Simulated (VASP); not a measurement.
# Na2LuCuCl6 (Fm-3m) in VASP: a series of runs

Na2LuCuCl6 is run at these levels: PBEsol; tasks: single point.

All numbers are computed with VASP 6.6.1; they aren't measurements. Logs are shortened: lines on timing, memory, paths and dates and some standing lists are left out, and cuts for length are marked.

### Step 1. The cell of the first run

Symmetry: Fm-3m, No. 225, cubic system. The conventional cell has a = 10.149 Å, b = 10.149 Å, c = 10.149 Å, α = 90.00°, β = 90.00°, γ = 90.00°. Na (site symmetry -43m) has 12 Cl at 3.59 Å and 4 Lu at 4.39 Å and 4 Cu at 4.39 Å within 4.7 Å. Within 3.4 Å of Lu (site symmetry m-3m) lie 6 Cl at 2.56 Å. Cu (site symmetry m-3m) has 6 Cl at 2.51 Å within 3.3 Å. Within 3.3 Å of Cl (site symmetry 4mm) lie 1 Cu at 2.51 Å and 1 Lu at 2.56 Å.

### Step 2. Single point, PBEsol

INCAR reads:

```
SYSTEM = Na2LuCuCl6
  PREC = Accurate
  ENCUT = 520
  EDIFF = 1E-6
  ISMEAR = 0
  SIGMA = 0.01
  LREAL = .False.
  LASPH = .True.
  NELM = 60
  ALGO = Normal
  ISIF = 2
  LWAVE = .False.
  LCHARG = .True.
  GGA = PS
  LELF = .True.
  LVHAR = .True.
  NBANDS = 57
```

KPOINTS reads:

```
Automatic mesh
0
Gamma
  3 3 3
  0 0 0
```

POSCAR reads:

```
Na2LuCuCl6
1.0
    0.0000000000      5.0744390000      5.0744390000
    5.0744390000      0.0000000000      5.0744390000
    5.0744390000      5.0744390000      0.0000000000
Na Lu Cu Cl
2 1 1 6
Direct
    0.7500000000      0.7500000000      0.7500000000
    0.2500000000      0.2500000000      0.2500000000
    0.0000000000      0.0000000000      0.0000000000
    0.5000000000      0.5000000000      0.5000000000
    0.7474100000      0.2525900000      0.2525900000
    0.2525900000      0.2525900000      0.7474100000
    0.2525900000      0.7474100000      0.7474100000
    0.2525900000      0.7474100000      0.2525900000
    0.7474100000      0.2525900000      0.7474100000
    0.7474100000      0.7474100000      0.2525900000
```

Potentials or basis: VASP PAW PBE potentials, release 64 (Na_pv, Lu, Cu, Cl).

On the command line:

```
$ cat potpaw_PBE.64/Na_pv/POTCAR potpaw_PBE.64/Lu/POTCAR potpaw_PBE.64/Cu/POTCAR potpaw_PBE.64/Cl/POTCAR > POTCAR
$ mpirun -np 1 vasp_std > vasp.out
```

OUTCAR:

```text
SYSTEM = Na2LuCuCl6
   PREC = Accurate
   ENCUT = 520
   EDIFF = 1E-6
   ISMEAR = 0
   LREAL = .False.
   LASPH = .True.
   NELM = 60
   ISIF = 2
   GGA = PS

 ion  position               nearest neighbor table
   1  0.750  0.750  0.750-
   2  0.250  0.250  0.250-
   3  0.000  0.000  0.000-   5 2.56   6 2.56   7 2.56   8 2.56   9 2.56  10 2.56
   4  0.500  0.500  0.500-   5 2.51   6 2.51   7 2.51   8 2.51   9 2.51  10 2.51
   5  0.747  0.253  0.253-   4 2.51   3 2.56
   6  0.253  0.253  0.747-   4 2.51   3 2.56
   7  0.253  0.747  0.747-   4 2.51   3 2.56
   8  0.253  0.747  0.253-   4 2.51   3 2.56
   9  0.747  0.253  0.747-   4 2.51   3 2.56
  10  0.747  0.747  0.253-   4 2.51   3 2.56

  LATTYP: Found a face centered cubic cell.
 ALAT       =    10.1488780000

  Lattice vectors:

 A1 = (   0.0000000000,   5.0744390000,   5.0744390000)
 A2 = (   5.0744390000,   0.0000000000,   5.0744390000)
 A3 = (   5.0744390000,   5.0744390000,   0.0000000000)

Analysis of symmetry for initial positions (statically):
=====================================================================
 Subroutine PRICEL returns:
 Original cell was already a primitive cell.

 Routine SETGRP: Setting up the symmetry group for a
 face centered cubic supercell.

 Subroutine GETGRP returns: Found 48 space group operations
 (whereof 48 operations were pure point group operations)
 out of a pool of 48 trial point group operations.

The static configuration has the point symmetry O_h .

Analysis of symmetry for dynamics (positions and initial velocities):
=====================================================================
 Subroutine PRICEL returns:
 Original cell was already a primitive cell.

 Routine SETGRP: Setting up the symmetry group for a
 face centered cubic supercell.

 Subroutine GETGRP returns: Found 48 space group operations
 (whereof 48 operations were pure point group operations)
 out of a pool of 48 trial point group operations.

The dynamic configuration has the point symmetry O_h .

 Subroutine INISYM returns: Found 48 space group operations
 (whereof 48 operations are pure point group operations),
 and found     1 'primitive' translations

----------------------------------------------------------------------------------------

                                     Primitive cell

  volume of cell :     261.3329

  direct lattice vectors                    reciprocal lattice vectors
     0.000000000  5.074439000  5.074439000    -0.098533060  0.098533060  0.098533060
     5.074439000  0.000000000  5.074439000     0.098533060 -0.098533060  0.098533060
     5.074439000  5.074439000  0.000000000     0.098533060  0.098533060 -0.098533060

  length of vectors
     7.176340455  7.176340455  7.176340455     0.170664265  0.170664265  0.170664265

  position of ions in fractional coordinates (direct lattice)
     0.750000000  0.750000000  0.750000000
     0.250000000  0.250000000  0.250000000
     0.000000000  0.000000000  0.000000000
     0.500000000  0.500000000  0.500000000
     0.747410000  0.252590000  0.252590000
     0.252590000  0.252590000  0.747410000
     0.252590000  0.747410000  0.747410000
     0.252590000  0.747410000  0.252590000
     0.747410000  0.252590000  0.747410000
     0.747410000  0.747410000  0.252590000

  ion indices of the primitive-cell ions
   primitive index   ion index
                 1           1
                 2           2
                 3           3
                 4           4
                 5           5
                 6           6
                 7           7
                 8           8
                 9           9
                10          10

----------------------------------------------------------------------------------------

 KPOINTS: Automatic mesh

Automatic generation of k-mesh.
 Grid dimensions read from file:
 generate k-points for:    3    3    3

 Generating k-lattice:

  Cartesian coordinates                     Fractional coordinates (reciprocal lattice)
    -0.032844353  0.032844353  0.032844353     0.333333333  0.000000000  0.000000000
     0.032844353 -0.032844353  0.032844353     0.000000000  0.333333333  0.000000000
     0.032844353  0.032844353 -0.032844353     0.000000000  0.000000000  0.333333333

  Length of vectors
     0.056888088  0.056888088  0.056888088

  Shift w.r.t. Gamma in fractional coordinates (k-lattice)
     0.000000000  0.000000000  0.000000000

 Subroutine IBZKPT returns following result:
 ===========================================

 Found      4 irreducible k-points:

 Following reciprocal coordinates:
            Coordinates               Weight
  0.000000  0.000000  0.000000      1.000000
  0.333333  0.000000  0.000000      8.000000
  0.333333  0.333333  0.000000      6.000000
 -0.333333  0.333333  0.000000     12.000000
   k-points           NKPTS =      4   k-points in BZ     NKDIM =      4   number of bands    NBANDS=     57
   number of dos      NEDOS =    301   number of ions     NIONS =     10
   total plane-waves  NPLWV = 157464
   dimension x,y,z NGX =    54 NGY =   54 NGZ =   54
   dimension x,y,z NGXF=   108 NGYF=  108 NGZF=  108
   ions per type =               2   1   1   6
   NGX,Y,Z   is equivalent  to a cutoff of  12.51, 12.51, 12.51 a.u.
   NGXF,Y,Z  is equivalent  to a cutoff of  25.02, 25.02, 25.02 a.u.
 SYSTEM =  Na2LuCuCl6
   PREC   = accura    normal or accurate (medium, high low for compatibility)
   ISTART =      0    job   : 0-new  1-cont  2-samecut
   ICHARG =      2    charge: 1-file 2-atom 10-const
   ISPIN  =      1    spin polarized calculation?
   LNONCOLLINEAR =      F non collinear calculations
   LSORBIT =      F    spin-orbit coupling
   LASPH  =      T    aspherical Exc in radial PAW
   ENCUT  =  520.0 eV  38.22 Ry    6.18 a.u.  13.34 13.34 13.34*2*pi/ulx,y,z
   NELM   =     60;   NELMIN=  2; NELMDL= -5     # of ELM steps
   EDIFF  = 0.1E-05   stopping-criterion for ELM
   LREAL  =      F    real-space projection
   EDIFFG = 0.1E-04   stopping-criterion for IOM
   NSW    =      0    number of steps for IOM
   IBRION =     -1    ionic relax: 0-MD 1-quasi-New 2-CG
   NFREE  =      0    steps in history (QN), initial steepest desc. (CG)
   ISIF   =      2    stress and relaxation
   ISYM   =      2    0-nonsym 1-usesym 2-fastsym
   POTIM  = 0.5000    time-step for ionic-motion
   TEBEG  =    0.0;   TEEND  =   0.0 temperature during run
   PSTRESS=    0.0 pullay stress
   NELECT =      92.0000    total number of electrons
   NUPDOWN=      -1.0000    fix difference up-down
   EMIN   =  10.00;   EMAX   =-10.00  energy-range for DOS
   EFERMI =   0.00;   METHOD = LEGACY
   ISMEAR =     0;   SIGMA  =   0.01  broadening in eV -4-tet -1-fermi 0-gaus
   EFERMI_NEDOS =   21; number of points for ismear=-14 and -15
   IALGO  =     38    algorithm
   IMIX   =      4    mixing-type and parameters
     AMIX     =   0.40;   BMIX     =  1.00
     AMIX_MAG =   1.60;   BMIX_MAG =  1.00
  volume/ion in A,a.u.               =      26.13       176.36
  Fermi-wavevector in a.u.,A,eV,Ry     =   1.155951  2.184431 18.180412  1.336223
  Thomas-Fermi vector in A             =   2.292575
   LORBIT       =      0    0 simple, 1 ext, 2 COOP (PROOUT), +10 PAW based schemes
   GGA     = PS    functional components
   LHFCALC =     F    Hartree Fock is set to
   AEXX    =    0.0000 exact exchange contribution
   IVDW    =     0    specifies the selected vdW correction
   LEPSILON=     F    determine dielectric tensor
   LRPA    =     F    only Hartree local field effects (RPA)
 non-spin polarized calculation
 Gauss-broadening in eV      SIGMA  =   0.01
  energy-cutoff  :      520.00
  volume of cell :      261.33
 maximum number of plane-waves:      7119
 NGX is ok and might be reduce to    54
   NGX = 27   NGY = 27   NGZ = 27

 number of electron      92.0000016 magnetization

 Free energy of the ion-electron system (eV)
  ---------------------------------------------------
  ext. energy  EPLUGINS =         0.00000000
  ---------------------------------------------------
  free energy    TOTEN  =       -39.43197599 eV

  energy without entropy =      -39.43197599  energy(sigma->0) =      -39.43197599

 E-fermi :   1.9159     XC(G=0):  -8.2622

 val. band max:        1.7817137414   @ k =   0.3333   0.0000   0.0000
 cond. band min:       3.4723000444   @ k =   0.0000   0.0000   0.0000
 fundamental gap:      1.6905863030
 Fermi energy:         1.9158832689

 k-point     1 :       0.0000    0.0000    0.0000
  band No.  band energies     occupation
      1     -54.4148      2.00000
      2     -25.1737      2.00000
      3     -25.1737      2.00000
      4     -25.1737      2.00000
      5     -23.0312      2.00000
      6     -23.0312      2.00000
[... 49 lines left out ...]
     56       7.6089      0.00000
     57       7.6089      0.00000

 k-point     2 :       0.3333    0.0000    0.0000
  band No.  band energies     occupation
      1     -54.4148      2.00000
      2     -25.1737      2.00000
      3     -25.1737      2.00000
      4     -25.1737      2.00000
      5     -23.0311      2.00000
      6     -23.0311      2.00000
[... 49 lines left out ...]
     56       7.8228      0.00000
     57       7.8569      0.00000

 k-point     3 :       0.3333    0.3333    0.0000
  band No.  band energies     occupation
      1     -54.4148      2.00000
      2     -25.1737      2.00000
      3     -25.1737      2.00000
      4     -25.1737      2.00000
      5     -23.0312      2.00000
      6     -23.0312      2.00000
[... 49 lines left out ...]
     56       7.4797      0.00000
     57       8.1343      0.00000

 k-point     4 :      -0.3333    0.3333    0.0000
  band No.  band energies     occupation
      1     -54.4148      2.00000
      2     -25.1737      2.00000
      3     -25.1737      2.00000
      4     -25.1737      2.00000
      5     -23.0313      2.00000
      6     -23.0312      2.00000
[... 49 lines left out ...]
     56       7.4776      0.00000
     57       7.6142      0.00000

------------------------ aborting loop because EDIFF is reached ----------------------------------------

  FORCE on cell =-STRESS in cart. coord.  units (eV):
  Direction    XX          YY          ZZ          XY          YZ          ZX
  --------------------------------------------------------------------------------------
  -------------------------------------------------------------------------------------
  Total       -2.6178862     -2.6178862     -2.6178862     -0.0000000      0.0000000     -0.0000000
  in kB      -16.0497117    -16.0497117    -16.0497117     -0.0000000      0.0000000     -0.0000000
  external PRESSURE =     -16.0497117 kB  Pullay stress =       0.0000000 kB

 VOLUME and BASIS-vectors are now :
 -----------------------------------------------------------------------------
  energy-cutoff  :      520.00
  volume of cell :      261.33
      direct lattice vectors                 reciprocal lattice vectors
     0.000000000  5.074439000  5.074439000    -0.098533060  0.098533060  0.098533060
     5.074439000  0.000000000  5.074439000     0.098533060 -0.098533060  0.098533060
     5.074439000  5.074439000  0.000000000     0.098533060  0.098533060 -0.098533060

 POSITION                                       TOTAL-FORCE (eV/Angst)
 -----------------------------------------------------------------------------------
      7.61166      7.61166      7.61166         0.000000      0.000000      0.000000
      2.53722      2.53722      2.53722        -0.000000      0.000000     -0.000000
      0.00000      0.00000      0.00000         0.000000      0.000000     -0.000000
      5.07444      5.07444      5.07444         0.000000      0.000000      0.000000
      2.56351      5.07444      5.07444         0.100852      0.000000      0.000000
      5.07444      5.07444      2.56351         0.000000      0.000000      0.100852
      7.58537      5.07444      5.07444        -0.100852      0.000000      0.000000
      5.07444      2.56351      5.07444         0.000000      0.100852      0.000000
      5.07444      7.58537      5.07444         0.000000     -0.100852      0.000000
      5.07444      5.07444      7.58537         0.000000      0.000000     -0.100852
 -----------------------------------------------------------------------------------
    total drift:                                0.000000      0.000000      0.000000

  FREE ENERGIE OF THE ION-ELECTRON SYSTEM (eV)
  ---------------------------------------------------
  free  energy   TOTEN  =       -39.4319759945 eV

  energy  without entropy=      -39.4319759945  energy(sigma->0) =      -39.43197599
```

Run time: 1.8 min. Hardware: 1 thread of Intel Xeon Platinum 8259CL at 2.50GHz (Skylake/Cascade Lake), shared host; peak memory 0.42 GiB.

Results:

```yaml
Free_energy: -39.4320 eV
Pressure: -1.6 GPa
Largest_force: 0.101 eV/Å
Band_gap_on_the_k_mesh: 1.69 eV (least direct gap 1.88 eV)
```

Forces in eV/Å, atoms in the order of the input:
```
Na   0.000  0.000  0.000
Na   0.000  0.000  0.000
Lu   0.000  0.000  0.000
Cu   0.000  0.000  0.000
Cl   0.101  0.000  0.000
Cl   0.000  0.000  0.101
Cl  -0.101  0.000  0.000
Cl   0.000  0.101  0.000
Cl   0.000 -0.101  0.000
Cl   0.000  0.000 -0.101
```

Levels at points of the mesh, in eV from the valence-band top:
```tsv
k point	band 43	band 44	band 45	band 46	band 47	band 48	band 49	band 50
(0.00, 0.00, 0.00)	-0.73	-0.73	-0.19	-0.19	1.69	2.69	2.73	3.15
```

Caveat: the PAW data sets were made with another functional, which shifts forces and pressure a little; spin-orbit coupling is left out, which moves the levels of the heavy elements; an odd mesh through Γ misses points on the zone boundary, where band edges can lie.

### Step 3. Single point, PBEsol

INCAR reads:

```
ALGO     = Normal         # electronic algorithm
EDIFF    = 1E-7           # SCF threshold, eV
ENCUT    = 520            # plane-wave cutoff, eV
GGA      = PS             # functional
ISIF     = 2              # what is computed and relaxed
ISMEAR   = 0              # smearing method
LASPH    = True           # aspherical terms in the spheres
LCHARG   = False          # write CHGCAR
LREAL    = False          # projectors in reciprocal space
LWAVE    = False          # write WAVECAR
NBANDS   = 57             # bands
NELM     = 100            # most SCF steps
PREC     = Accurate       # precision mode
SIGMA    = 0.01           # smearing width, eV
```

KPOINTS reads:

```
k-points
0
Gamma
  3 3 3
```

POSCAR is that of step 2.

Potentials or basis: VASP PAW PBE potentials, release 64 (Na_pv, Lu, Cu, Cl).

On the command line:

```
$ cat potpaw_PBE.64/Na_pv/POTCAR potpaw_PBE.64/Lu/POTCAR potpaw_PBE.64/Cu/POTCAR potpaw_PBE.64/Cl/POTCAR > POTCAR
$ mpirun -np 1 vasp_std > vasp.out
```

It took 1.9 min on 1 thread of Intel Xeon Platinum 8259CL at 2.50GHz (Skylake/Cascade Lake), shared host; peak memory 0.43 GiB.

The run converged. Its results:

| Quantity | Value |
| --- | --- |
| Free energy | -39.4320 eV |
| Pressure | -1.6 GPa |
| Largest force | 0.100 eV/Å |
| Band gap on the k mesh | 1.69 eV (least direct gap 1.88 eV) |

Forces in eV/Å, atoms in the order of the input:
```
Na   0.000  0.000  0.000
Na   0.000  0.000  0.000
Lu   0.000  0.000  0.000
Cu   0.000  0.000  0.000
Cl   0.100  0.000  0.000
Cl   0.000  0.000  0.100
Cl  -0.100  0.000  0.000
Cl   0.000  0.100  0.000
Cl   0.000 -0.100  0.000
Cl   0.000  0.000 -0.100
```

Levels at points of the mesh, in eV from the valence-band top:
```csv
k point,band 43,band 44,band 45,band 46,band 47,band 48,band 49,band 50
"(0.00, 0.00, 0.00)",-0.73,-0.73,-0.19,-0.19,1.69,2.69,2.73,3.16
```

Caveat: the PAW data sets were made with another functional, which shifts forces and pressure a little; spin-orbit coupling is left out, which moves the levels of the heavy elements; an odd mesh through Γ misses points on the zone boundary, where band edges can lie.
